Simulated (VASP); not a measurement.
Crystal: LaAl2Pt3.

```xyz
6
Lattice="5.6370 0.0000 0.0000 -2.8185 4.8817 0.0000 0.0000 0.0000 3.9527" Properties=species:S:1:pos:R:3 pbc="T T T"
La    0.0000    0.0000    0.0000
Al    0.0000    3.2545    0.0000
Al    2.8185    1.6272    0.0000
Pt    2.8185    0.0000    1.9763
Pt   -1.4092    2.4409    1.9763
Pt    1.4092    2.4409    1.9763
```

The cell comes from a database or a generator and needn't be the stable form of this composition.

| Quantity | Value |
| --- | --- |
| Program | VASP 6.6.1 |
| Task | relaxation of cell and atoms |
| Functional | PBE |
| Potentials or basis | VASP PAW PBE potentials, release 64 (La, Al, Pt) |
| Cutoff | 600 eV |
| k mesh | 6 × 6 × 4 |
| Occupations | gaussian, width 0.1 eV |
| Spin | no spin polarisation |

At the start: pressure 3.1 GPa; volume 18.13 Å³/atom.

Question: Where does the relaxation end?

Answer: Over 3 steps the energy falls by 3.4 meV/atom and the volume is 18.50 Å³/atom (+2.0 %); space group P6/mmm (No. 191, to 0.05 Å).

The path:
```
step  energy change (eV)  largest force (eV/Å)  pressure (GPa)  volume (Å³)
   1              0.0000                0.0000            3.05       108.77
   2              0.0226                0.0000           -4.01       114.29
   3             -0.0204                0.0000           -0.01       110.98
```

Final structure:
```
La Al Pt
1.0
     5.67396    0.00000    0.00000
    -2.83698    4.91379    0.00000
     0.00000    0.00000    3.98038
La Al Pt
1 2 3
Direct
  0.00000 0.00000 0.00000
  0.33333 0.66667 0.00000
  0.66667 0.33333 0.00000
  0.50000 0.00000 0.50000
  0.00000 0.50000 0.50000
  0.50000 0.50000 0.50000
```

Caveat: the k mesh is coarse (spacing up to 0.40 Å⁻¹), so the values aren't converged.

The PBE cell relaxation behind this (6 atoms in its input) needed 2.8 min on one MPI rank of AMD EPYC 9R45 (Zen 5). Launch command: `mpirun -np 1 vasp_std > vasp.out`. The host was shared with other jobs.
